# Ru slab in VASP: fewest SCF iterations for molecular dynamics

## What is needed

The system is a six-atom ruthenium slab with vacuum along the 25.70 Å vector, treated in VASP with LDA, the Ru_pv potential and a dipole correction along the surface normal. Each point is one self-consistent run on the same fixed cell from the same start, and gives the free energy per atom and the largest force. I am looking for the settings that need the fewest iterations while staying within 1 meV an atom and 0.01 eV/Å of the same state, because molecular dynamics repeats this cycle at every step and follows the forces. Ruthenium is used in chip making as a liner and electrode metal and is being taken up for narrow interconnects, so its surfaces matter there.

## Approach

For a metal slab I would start from blocked Davidson with Kerker-started Pulay mixing, AMIX 0.4 and BMIX 1.0. The long cell allows charge to slosh along the normal, so I take mixing to be the likely limit. The slab's inversion centre makes the two faces equivalent, so transfer from face to face, which the dipole correction can feed, should matter mainly once the atoms move and that symmetry is lost. AMIX and BMIX act together on the long waves and have to be judged as a pair; the solver matters too, since poorly converged orbitals spoil the density handed to the mixer. I compare solvers first, then turn to the mixing. The small lateral cell forces all periodic copies of an atom to move together, so this slab can serve to tune the cycle but not to yield realistic dynamics. Later steps of a trajectory also start from better orbitals than these runs do.

## Calculations

**Run 1: Comparing the solvers.** I vary ALGO alone, with mixing at the program's defaults and five start steps at fixed density. Davidson is my working choice; the direct minimiser All bypasses the mixer and so gives an independent check on the state. RMM-DIIS alone may suffer from so short a start.

Other settings: IMIX 4; AMIX 0.4; BMIX 1.0; MAXMIX −45; NELMDL −5; bands above half the electrons 6.

| ALGO | free energy per atom (eV) | largest force (eV/Å) | iterations | CPU time |
| --- | --- | --- | --- | --- |
| Normal | −10.22664 | 1.4208 | 27 | 2.2 min |
| Fast | −10.22664 | 1.4207 | 29 | 2.7 min |
| VeryFast | −10.17593 | 1.0828 | 80, not converged | 6.9 min |
| All | −10.22664 | 1.4234 | 54 | 3.9 min |
| Damped | 184.25191 | 1305.0310 | 80, not converged | 3.6 min |

Held in all points: EDIFF 1e-06 eV; NELM 80; k mesh 7×7×1; ENCUT 520 eV; smearing (ISMEAR) Gaussian (0); SIGMA 0.05 eV; PREC Accurate; LREAL .FALSE.; LASPH .TRUE.; LDIPOL .TRUE.

Program: VASP 6.6.1. Hardware: 1 MPI rank on Intel Xeon Platinum 8259CL at 2.50GHz (Skylake/Cascade Lake), shared host, where equal work scatters by about 50 % in time. Launched as `mpirun -np 1 vasp_std > vasp.out`.

In the order of the rows, peak memory: 0.22, 0.21, 0.22, 0.26, 0.26 GiB; pressure: −9.0, −9.0, −8.6, −9.0, 299.7 GPa. In all rows, plane waves: 4441; irreducible k points: 8; bands: 48.

Normal, Fast and All reach the same energy, and their largest forces agree to about 0.003 eV/Å, so the state is confirmed by a route that doesn't use the mixer. Normal needs 27 iterations and Fast 29, too close to rank; I keep Normal as the sturdier solver. VeryFast was still about 51 meV an atom too high after 80 steps, perhaps because five start steps are too few for RMM-DIIS alone. Damped diverged, most likely from too long a time step. The pressure of −9.0 GPa, an average over slab and vacuum that also holds the Pulay error and the surface stress, shows a cell under tension. That shifts the force constants and with them the vibrations, so the lateral lattice should be reset to the bulk value of this level before any production dynamics.

**Run 2: Varying the mixing amplitude.** With Normal and BMIX 1.0 held, I vary AMIX on both sides of 0.4. If sloshing along the long axis sets the count, smaller values should help; if the response is merely slow, larger ones should. BMIX follows once the amplitude is known.

Other settings: ALGO Normal; IMIX 4; BMIX 1.0; MAXMIX −45; NELMDL −5; bands above half the electrons 6.

| AMIX | free energy per atom (eV) | largest force (eV/Å) | iterations | CPU time |
| --- | --- | --- | --- | --- |
| 0.05 | −10.22664 | 1.4235 | 21 | 1.7 min |
| 0.1 | −10.22664 | 1.4209 | 21 | 1.7 min |
| 0.2 | −10.22664 | 1.4208 | 25 | 1.8 min |
| 0.6 | −10.22664 | 1.4208 | 29 | 2.3 min |
| 0.8 | −10.22664 | 1.4214 | 29 | 2.3 min |
| 1.2 | −10.22664 | 1.4208 | 39 | 2.9 min |

In all rows, pressure: −9.0 GPa.

The count falls from 39 iterations at AMIX 1.2 to 21 at 0.1, with energy and force unchanged within tolerance. AMIX 0.05 also takes 21, but its force is 0.0026 eV/Å off the value at 0.4, so I prefer 0.1. This doesn't prove sloshing: the least mixing AMIN is 0.1 for every AMIX from 0.1 upwards, so the longest waves were probably mixed much alike in those runs. At AMIX 0.1 that floor equals the amplitude and all waves should start with the same mixing, which suggests that evenness helps more than damping.

**Run 3: Testing the Kerker damping.** BMIX should hardly act at AMIX 0.1, where the floor already equals the amplitude, so I vary it at 0.2 with Normal held. If even mixing is what helps, a BMIX near zero should take fewer iterations than the 25 found at 1.0.

Held in this round: ALGO Normal; IMIX 4; AMIX 0.2; MAXMIX −45; NELMDL −5; bands above half the electrons 6.

| BMIX | free energy per atom (eV) | largest force (eV/Å) | iterations | CPU time |
| --- | --- | --- | --- | --- |
| 0.0001 | −10.22664 | 1.4218 | 23 | 1.7 min |
| 0.3 | −10.22664 | 1.4207 | 24 | 1.8 min |
| 2.0 | −10.22664 | 1.4206 | 21 | 93 s |
| 3.0 | −10.22664 | 1.4207 | 24 | 1.8 min |

BMIX has no clear effect at AMIX 0.2. The counts run between 21 and 25 without a trend, and energy and force stay the same within tolerance. The near-zero value took 23 iterations against 25 at BMIX 1.0, but stronger damping at 2.0 took 21, so my idea that even mixing is what helps finds no support. I don't read the 21 as an optimum either, since its neighbours at 1.0 and 3.0 are slower. AMIX 0.1 with BMIX 1.0 stays my candidate, because it lies on a steady fall in the count with AMIX.

**Run 4: Adding empty bands.** Six bands above half the electrons are few for a metal slab, and the topmost ones converge slowest in Davidson. I vary their number with Normal and the default mixing, where 27 iterations leave room for a gain. More bands should save iterations but make each one dearer.

Fixed here: ALGO Normal; IMIX 4; AMIX 0.4; BMIX 1.0; MAXMIX −45; NELMDL −5.

| bands above half the electrons | bands | free energy per atom (eV) | largest force (eV/Å) | iterations | CPU time |
| --- | --- | --- | --- | --- | --- |
| 2 | 44 | −10.16793 | 0.9230 | 36 | 2.7 min |
| 12 | 54 | −10.22664 | 1.4208 | 28 | 2.3 min |
| 24 | 66 | −10.22664 | 1.4208 | 27 | 2.7 min |

Two bands above half the electrons are too few: the run converges, but 58.71 meV an atom too high and with the largest force wrong by about 0.5 eV/Å, most likely because occupied states are cut off. Six bands give the same energy and force as 12 and 24. The larger sets save no iterations at AMIX 0.4, where the mixing may have hidden any gain.

I adopt Normal with AMIX 0.1, BMIX 1.0 and six such bands. It takes 21 iterations against 27 at AMIX 0.4, and its force agrees to 0.0001 eV/Å. I trust the state and the benefit of gentler mixing, but not an exact optimum, since AMIX 0.2 with BMIX 2.0 also takes 21. Fast was compared only at AMIX 0.4, so it could still draw level. For the dynamics itself I would try a positive MAXMIX next, which carries the mixer's history from one ionic step to the next.

## How the choice holds up

The grid holds 37 points, of which 18 were used above. The reference is a point already shown, run again (EDIFF 1e-08 eV; NELM 300).

|  | AMIX | free energy per atom (eV) | largest force (eV/Å) | iterations | CPU time |
| --- | --- | --- | --- | --- | --- |
| reference | 0.2 | −10.22664 | 1.4208 | 30 | 2 min |
| adopted | 0.1 | −10.22664 | 1.4209 | 21 | 1.7 min |

Alike in these rows: ALGO Normal; IMIX 4; BMIX 1.0; MAXMIX −45; NELMDL −5; bands above half the electrons 6.

The adopted point reaches the reference result. No point of the grid with the same solver is clearly ahead of it by the stated aim. Points that reach it: 31 of 37. All points used took 46 min of CPU time.

## Outcome

The adopted point reproduces the tightly converged reference, with forces agreeing to 0.0001 eV/Å, and no other Normal run needs fewer than its 21 iterations. Fast doesn't draw level at AMIX 0.1, where it takes 26. VeryFast reaches the same state in 47 with its default NELMDL −12, so the short start was at fault, and that failure doesn't rule it out for later steps of a trajectory.

The mixing was the only lever I varied that went below the 27 iterations of the default settings. The gain to 21 is only a little larger than the spread of 21 to 25 seen with BMIX, and at AMIX 0.02 the count is back at 25. At AMIX 0.4, nearly removing the Kerker damping raises the count from 27 to 33, whereas at 0.2 BMIX had no clear effect. That fits sloshing of undamped long waves, which a smaller amplitude already calms, and it speaks against my idea that even mixing is what helps. It doesn't explain the gain from 27 to 21 at BMIX 1.0, where the floor AMIN should already hold the longest waves alike and stronger damping at AMIX 0.4 gains nothing clear; that cause stays open. The mixer's history is needed too: plain Kerker mixing (IMIX 1) at AMIX 0.1 was still unconverged after 80 steps.

I left out the start delay. At AMIX 0.4, NELMDL −2 takes 22 iterations instead of 27, but three of the five saved are just dropped fixed-density steps. The adopted 21 also holds five such steps, which a negative NELMDL brings only at the first step of a trajectory. These single runs don't show what a positive MAXMIX gains once the atoms move, or how the mixing behaves once the symmetry that makes the two faces equivalent is lost.

For the next metal slab I would start with Normal, AMIX near 0.1 and the full mixing history, and check early that the energy doesn't change with more empty bands. At that amplitude the default AMIN equals AMIX, so BMIX should give the long waves no extra damping; a longer cell or a less symmetric slab may need a lower AMIN, which I never varied. I would then tune MAXMIX over a few real dynamics steps, because that is where most of the iterations will be spent.
